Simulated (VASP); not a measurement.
# PtTe2 (1T layered): computed properties

Level of theory: PBE GGA, VASP's PBE PAW potentials (set 64) (plane waves; VASP).

- space group: P-3m1 (164)
- cell: a = b = 4.0841 Å, c = 5.3829 Å, α = β = 90.00°, γ = 120.00°
- volume per atom: 25.92 Å^3/atom
- band gap (over mesh and band path): none (metal, semimetal or under 0.01 eV)
- Hill bulk modulus: 467 kbar
- Hill shear modulus: 25.3 GPa
- Poisson's ratio: 0.271
- band gap with spin-orbit coupling: none (metallic)
- density: 9.62 g/cm³
- optical Γ-point spectrum: 101 (×2), 145, 157, 161 (×2) cm⁻¹

```
PtTe2
1.0
    2.04204    -3.53692     0.00000
    2.04204     3.53692     0.00000
    0.00000     0.00000     5.38290
Te Pt
2 1
Direct
  0.33333   0.66667   0.25325
  0.66667   0.33333   0.74675
  0.00000   0.00000   0.00000
```

Measured: a 4.026 Å (computed value off by +1.4 %), c 5.221 Å (computed value off by +3.1 %), as given by Pelayo et al., (2023), arXiv:2312.15371. The calculation is for a static lattice, while the measured a, c hold thermal and zero-point effects, which usually lengthen the cell and so don't explain why the computed one is too long. PBE lacks the long-range dispersion that helps bind the layers, which tends to make c too long and the crystal too soft across the layers.  Finite-difference elastic constants of metals are sensitive to mesh and smearing; shear constants can be off by tens of GPa. Unless said otherwise, spin-orbit coupling is left out, though it shifts the bands of the heavy elements here.

The compound is PtTe2 in the 1T layered structure. It was relaxed first, which changed the volume by +6 %. Symmetry was kept, so distortions that lower it aren't found.
